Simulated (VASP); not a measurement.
# Na3BrO (P4/mmm) in VASP: further runs

Na3BrO is run at these levels: PBEsol; tasks: single point.

Everything below comes from runs of VASP 6.6.1. Logs are shortened: lines on timing, memory, paths and dates and some standing lists are left out, and cuts for length are marked.

### Step 1. The cell of the first run

The structure is tetragonal, space group P4/mmm (No. 123). Conventional cell: a = 4.533 Å, b = 4.533 Å, c = 4.488 Å, α = 90.00°, β = 90.00°, γ = 90.00°. Within 3.0 Å of Na (site symmetry mmm) lie 2 O at 2.27 Å. Na (site symmetry 4/mmm) has 2 O at 2.24 Å within 3.0 Å. Within 4.2 Å of Br (site symmetry 4/mmm) lie 12 Na at 3.19 to 3.21 Å and 8 O at 3.91 Å. O (site symmetry 4/mmm) has 6 Na at 2.24 to 2.27 Å within 3.0 Å.

### Step 2. Single point, PBEsol

INCAR reads:

```
PREC = Accurate ; ENCUT = 520
EDIFF = 1E-6 ; ISMEAR = 0
SIGMA = 0.05 ; LREAL = F
LASPH = T ; NELM = 100
ALGO = Normal ; ISIF = 2
LWAVE = F ; LCHARG = T
GGA = PS ; LELF = T
LVHAR = T ; NBANDS = 25
```

KPOINTS reads:

```
regular mesh
0
Gamma
  4 4 4
```

POSCAR reads:

```
Na3BrO
1.0
    4.5331300000      0.0000000000      0.0000000000
    0.0000000000      4.5331300000      0.0000000000
    0.0000000000      0.0000000000      4.4877987000
Na Br O
3 1 1
Direct
    0.0000000000      0.5000000000      0.5000000000
    0.5000000000      0.0000000000      0.5000000000
    0.5000000000      0.5000000000      0.0000000000
    0.0000000000      0.0000000000      0.0000000000
    0.5000000000      0.5000000000      0.5000000000
```

Potentials or basis: VASP PAW PBE potentials, release 64 (Na_pv, Br, O).

On the command line:

```sh
$ cat potpaw_PBE.64/Na_pv/POTCAR potpaw_PBE.64/Br/POTCAR potpaw_PBE.64/O/POTCAR > POTCAR
$ mpirun -np 1 vasp_std > vasp.out
```

OUTCAR:

```text
PREC = Accurate
   ENCUT = 520
   EDIFF = 1E-6
   ISMEAR = 0
   LREAL = F
   LASPH = T
   NELM = 100
   ISIF = 2
   GGA = PS

 ion  position               nearest neighbor table
   1  0.000  0.500  0.500-   5 2.27   5 2.27
   2  0.500  0.000  0.500-   5 2.27   5 2.27
   3  0.500  0.500  0.000-   5 2.24   5 2.24
   4  0.000  0.000  0.000-
   5  0.500  0.500  0.500-   3 2.24   3 2.24   1 2.27   2 2.27   2 2.27   1 2.27

  LATTYP: Found a simple tetragonal cell.
 ALAT       =     4.5331300000
 C/A-ratio  =     0.9900000000

  Lattice vectors:

 A1 = (   4.5331300000,   0.0000000000,   0.0000000000)
 A2 = (   0.0000000000,   4.5331300000,   0.0000000000)
 A3 = (   0.0000000000,   0.0000000000,   4.4877987000)

Analysis of symmetry for initial positions (statically):
=====================================================================
 Subroutine PRICEL returns:
 Original cell was already a primitive cell.

 Routine SETGRP: Setting up the symmetry group for a
 simple tetragonal supercell.

 Subroutine GETGRP returns: Found 16 space group operations
 (whereof 16 operations were pure point group operations)
 out of a pool of 16 trial point group operations.

The static configuration has the point symmetry D_4h.

Analysis of symmetry for dynamics (positions and initial velocities):
=====================================================================
 Subroutine PRICEL returns:
 Original cell was already a primitive cell.

 Routine SETGRP: Setting up the symmetry group for a
 simple tetragonal supercell.

 Subroutine GETGRP returns: Found 16 space group operations
 (whereof 16 operations were pure point group operations)
 out of a pool of 16 trial point group operations.

The dynamic configuration has the point symmetry D_4h.

 Subroutine INISYM returns: Found 16 space group operations
 (whereof 16 operations are pure point group operations),
 and found     1 'primitive' translations

----------------------------------------------------------------------------------------

                                     Primitive cell

  volume of cell :      92.2210

  direct lattice vectors                    reciprocal lattice vectors
     4.533130000  0.000000000  0.000000000     0.220598130  0.000000000  0.000000000
     0.000000000  4.533130000  0.000000000     0.000000000  0.220598130  0.000000000
     0.000000000  0.000000000  4.487798700     0.000000000  0.000000000  0.222826394

  length of vectors
     4.533130000  4.533130000  4.487798700     0.220598130  0.220598130  0.222826394

  position of ions in fractional coordinates (direct lattice)
     0.000000000  0.500000000  0.500000000
     0.500000000  0.000000000  0.500000000
     0.500000000  0.500000000  0.000000000
     0.000000000  0.000000000  0.000000000
     0.500000000  0.500000000  0.500000000

  ion indices of the primitive-cell ions
   primitive index   ion index
                 1           1
                 2           2
                 3           3
                 4           4
                 5           5

----------------------------------------------------------------------------------------

 KPOINTS: regular mesh

Automatic generation of k-mesh.
 Grid dimensions read from file:
 generate k-points for:    4    4    4

 Generating k-lattice:

  Cartesian coordinates                     Fractional coordinates (reciprocal lattice)
     0.055149532  0.000000000  0.000000000     0.250000000  0.000000000  0.000000000
     0.000000000  0.055149532  0.000000000     0.000000000  0.250000000  0.000000000
     0.000000000  0.000000000  0.055706598     0.000000000  0.000000000  0.250000000

  Length of vectors
     0.055149532  0.055149532  0.055706598

  Shift w.r.t. Gamma in fractional coordinates (k-lattice)
     0.000000000  0.000000000  0.000000000

 Subroutine IBZKPT returns following result:
 ===========================================

 Found     18 irreducible k-points:

 Following reciprocal coordinates:
            Coordinates               Weight
  0.000000  0.000000  0.000000      1.000000
  0.250000  0.000000  0.000000      4.000000
  0.500000  0.000000  0.000000      2.000000
  0.250000  0.250000  0.000000      4.000000
  0.500000  0.250000  0.000000      4.000000
  0.500000  0.500000  0.000000      1.000000
[... 10 lines left out ...]
  0.500000  0.250000  0.500000      4.000000
  0.500000  0.500000  0.500000      1.000000
   k-points           NKPTS =     18   k-points in BZ     NKDIM =     18   number of bands    NBANDS=     25
   number of dos      NEDOS =    301   number of ions     NIONS =      5
   total plane-waves  NPLWV =  46656
   dimension x,y,z NGX =    36 NGY =   36 NGZ =   36
   dimension x,y,z NGXF=    72 NGYF=   72 NGZF=   72
   ions per type =               3   1   1
   NGX,Y,Z   is equivalent  to a cutoff of  13.20, 13.20, 13.34 a.u.
   NGXF,Y,Z  is equivalent  to a cutoff of  26.40, 26.40, 26.67 a.u.
 SYSTEM =  unknown system
   PREC   = accura    normal or accurate (medium, high low for compatibility)
   ISTART =      0    job   : 0-new  1-cont  2-samecut
   ICHARG =      2    charge: 1-file 2-atom 10-const
   ISPIN  =      1    spin polarized calculation?
   LNONCOLLINEAR =      F non collinear calculations
   LSORBIT =      F    spin-orbit coupling
   LASPH  =      T    aspherical Exc in radial PAW
   ENCUT  =  520.0 eV  38.22 Ry    6.18 a.u.   8.43  8.43  8.34*2*pi/ulx,y,z
   NELM   =    100;   NELMIN=  2; NELMDL= -5     # of ELM steps
   EDIFF  = 0.1E-05   stopping-criterion for ELM
   LREAL  =      F    real-space projection
   EDIFFG = 0.1E-04   stopping-criterion for IOM
   NSW    =      0    number of steps for IOM
   IBRION =     -1    ionic relax: 0-MD 1-quasi-New 2-CG
   NFREE  =      0    steps in history (QN), initial steepest desc. (CG)
   ISIF   =      2    stress and relaxation
   ISYM   =      2    0-nonsym 1-usesym 2-fastsym
   POTIM  = 0.5000    time-step for ionic-motion
   TEBEG  =    0.0;   TEEND  =   0.0 temperature during run
   PSTRESS=    0.0 pullay stress
   NELECT =      34.0000    total number of electrons
   NUPDOWN=      -1.0000    fix difference up-down
   EMIN   =  10.00;   EMAX   =-10.00  energy-range for DOS
   EFERMI =   0.00;   METHOD = LEGACY
   ISMEAR =     0;   SIGMA  =   0.05  broadening in eV -4-tet -1-fermi 0-gaus
   EFERMI_NEDOS =   21; number of points for ismear=-14 and -15
   IALGO  =     38    algorithm
   IMIX   =      4    mixing-type and parameters
     AMIX     =   0.40;   BMIX     =  1.00
     AMIX_MAG =   1.60;   BMIX_MAG =  1.00
  volume/ion in A,a.u.               =      18.44       124.47
  Fermi-wavevector in a.u.,A,eV,Ry     =   1.173882  2.218316 18.748824  1.378000
  Thomas-Fermi vector in A             =   2.310288
   LORBIT       =      0    0 simple, 1 ext, 2 COOP (PROOUT), +10 PAW based schemes
   GGA     = PS    functional components
   LHFCALC =     F    Hartree Fock is set to
   AEXX    =    0.0000 exact exchange contribution
   IVDW    =     0    specifies the selected vdW correction
   LEPSILON=     F    determine dielectric tensor
   LRPA    =     F    only Hartree local field effects (RPA)
 non-spin polarized calculation
 Gauss-broadening in eV      SIGMA  =   0.05
  energy-cutoff  :      520.00
  volume of cell :       92.22
 maximum number of plane-waves:      2517
 NGX is ok and might be reduce to    36
   NGX = 17   NGY = 17   NGZ = 17

 number of electron      33.9999947 magnetization

 Free energy of the ion-electron system (eV)
  ---------------------------------------------------
  ext. energy  EPLUGINS =         0.00000000
  ---------------------------------------------------
  free energy    TOTEN  =       -18.17362567 eV

  energy without entropy =      -18.17362567  energy(sigma->0) =      -18.17362567

 E-fermi :   1.2772     XC(G=0):  -8.7176

 val. band max:        1.0303503442   @ k =   0.0000   0.0000   0.0000
 cond. band min:       2.9850897695   @ k =   0.0000   0.0000   0.0000
 fundamental gap:      1.9547394253
 Fermi energy:         1.2772459231

 k-point     1 :       0.0000    0.0000    0.0000
  band No.  band energies     occupation
      1     -21.0761      2.00000
      2     -21.0647      2.00000
      3     -21.0647      2.00000
      4     -21.0419      2.00000
      5     -20.9997      2.00000
      6     -20.9997      2.00000
[... 17 lines left out ...]
     24      11.1459      0.00000
     25      11.1537      0.00000

 k-point     2 :       0.2500    0.0000    0.0000
  band No.  band energies     occupation
      1     -21.0696      2.00000
      2     -21.0622      2.00000
      3     -21.0583      2.00000
      4     -21.0451      2.00000
      5     -21.0027      2.00000
      6     -20.9991      2.00000
[... 17 lines left out ...]
     24      10.4583      0.00000
     25      11.1412      0.00000

 k-point     3 :       0.5000    0.0000    0.0000
  band No.  band energies     occupation
      1     -21.0590      2.00000
      2     -21.0588      2.00000
      3     -21.0526      2.00000
      4     -21.0507      2.00000
      5     -21.0069      2.00000
      6     -20.9977      2.00000
[... 17 lines left out ...]
     24      10.9076      0.00000
     25      10.9746      0.00000

 k-point     4 :       0.2500    0.2500    0.0000
  band No.  band energies     occupation
      1     -21.0830      2.00000
      2     -21.0643      2.00000
      3     -21.0470      2.00000
      4     -21.0333      2.00000
      5     -21.0038      2.00000
      6     -20.9984      2.00000
[... 17 lines left out ...]
     24      10.3315      0.00000
     25      11.3311      0.00000
[... 309 lines left out ...]
 k-point    16 :       0.2500    0.2500    0.5000
  band No.  band energies     occupation
      1     -21.0808      2.00000
      2     -21.0794      2.00000
      3     -21.0690      2.00000
      4     -21.0289      2.00000
      5     -20.9804      2.00000
      6     -20.9784      2.00000
[... 17 lines left out ...]
     24      12.0570      0.00000
     25      12.1021      0.00000

 k-point    17 :       0.5000    0.2500    0.5000
  band No.  band energies     occupation
      1     -21.0879      2.00000
      2     -21.0879      2.00000
      3     -21.0737      2.00000
      4     -21.0174      2.00000
      5     -20.9824      2.00000
      6     -20.9793      2.00000
[... 17 lines left out ...]
     24      11.4060      0.00000
     25      12.0065      0.00000

 k-point    18 :       0.5000    0.5000    0.5000
  band No.  band energies     occupation
      1     -21.1031      2.00000
      2     -21.0864      2.00000
      3     -21.0864      2.00000
      4     -21.0192      2.00000
      5     -21.0035      2.00000
      6     -20.9677      2.00000
[... 17 lines left out ...]
     24      10.1357      0.00000
     25      11.2166      0.00000

------------------------ aborting loop because EDIFF is reached ----------------------------------------

  FORCE on cell =-STRESS in cart. coord.  units (eV):
  Direction    XX          YY          ZZ          XY          YZ          ZX
  --------------------------------------------------------------------------------------
  -------------------------------------------------------------------------------------
  Total        0.3052561      0.3052561      0.6466742      0.0000000      0.0000000     -0.0000000
  in kB        5.3032880      5.3032880     11.2348275      0.0000000      0.0000000     -0.0000000
  external PRESSURE =       7.2804678 kB  Pullay stress =       0.0000000 kB

 VOLUME and BASIS-vectors are now :
 -----------------------------------------------------------------------------
  energy-cutoff  :      520.00
  volume of cell :       92.22
      direct lattice vectors                 reciprocal lattice vectors
     4.533130000  0.000000000  0.000000000     0.220598130  0.000000000  0.000000000
     0.000000000  4.533130000  0.000000000     0.000000000  0.220598130  0.000000000
     0.000000000  0.000000000  4.487798700     0.000000000  0.000000000  0.222826394

 POSITION                                       TOTAL-FORCE (eV/Angst)
 -----------------------------------------------------------------------------------
      0.00000      2.26656      2.24390         0.000000      0.000000      0.000000
      2.26656      0.00000      2.24390         0.000000      0.000000      0.000000
      2.26656      2.26656      0.00000         0.000000      0.000000      0.000000
      0.00000      0.00000      0.00000         0.000000      0.000000      0.000000
      2.26656      2.26656      2.24390         0.000000      0.000000      0.000000
 -----------------------------------------------------------------------------------
    total drift:                                0.000000      0.000000      0.000000

  FREE ENERGIE OF THE ION-ELECTRON SYSTEM (eV)
  ---------------------------------------------------
  free  energy   TOTEN  =       -18.1736256661 eV

  energy  without entropy=      -18.1736256661  energy(sigma->0) =      -18.17362567
```

It took 47 s on 1 thread of Intel Xeon Platinum 8488C (Sapphire Rapids), shared host; peak memory 0.21 GiB.

What came out:

| Property | Result |
| --- | --- |
| Free energy | -18.1736 eV |
| Pressure | 0.7 GPa |
| Band gap on the k mesh | 1.95 eV, direct |

Stress tensor (GPa, compression positive):
```
0.53 0.00 0.00
0.00 0.53 0.00
0.00 0.00 1.12
```

Levels at points of the mesh, in eV from the valence-band top:
| k point | band 14 | band 15 | band 16 | band 17 | band 18 | band 19 | band 20 | band 21 |
| --- | --- | --- | --- | --- | --- | --- | --- | --- |
| (0.00, 0.00, 0.00) | -2.72 | -0.01 | -0.01 | 0.00 | 1.95 | 4.82 | 4.87 | 8.97 |
| (0.50, 0.00, 0.00) | -2.61 | -0.82 | -0.19 | -0.17 | 4.23 | 5.48 | 5.89 | 7.78 |
| (0.50, 0.50, 0.00) | -2.55 | -0.28 | -0.28 | -0.13 | 4.51 | 4.59 | 7.33 | 7.33 |
| (0.00, 0.00, 0.50) | -2.63 | -0.82 | -0.19 | -0.19 | 4.23 | 5.47 | 5.96 | 7.77 |
| (0.50, 0.00, 0.50) | -2.57 | -0.30 | -0.29 | -0.15 | 4.48 | 4.59 | 7.22 | 7.24 |
| (0.50, 0.50, 0.50) | -3.25 | -0.74 | -0.73 | -0.73 | 6.01 | 6.01 | 6.02 | 7.88 |

Caveat: the PAW data sets were made with another functional, which shifts forces and pressure a little. Expect the measured gap to be larger: semilocal functionals such as PBEsol lack the derivative discontinuity.

(Continued in part 2 of 2.)
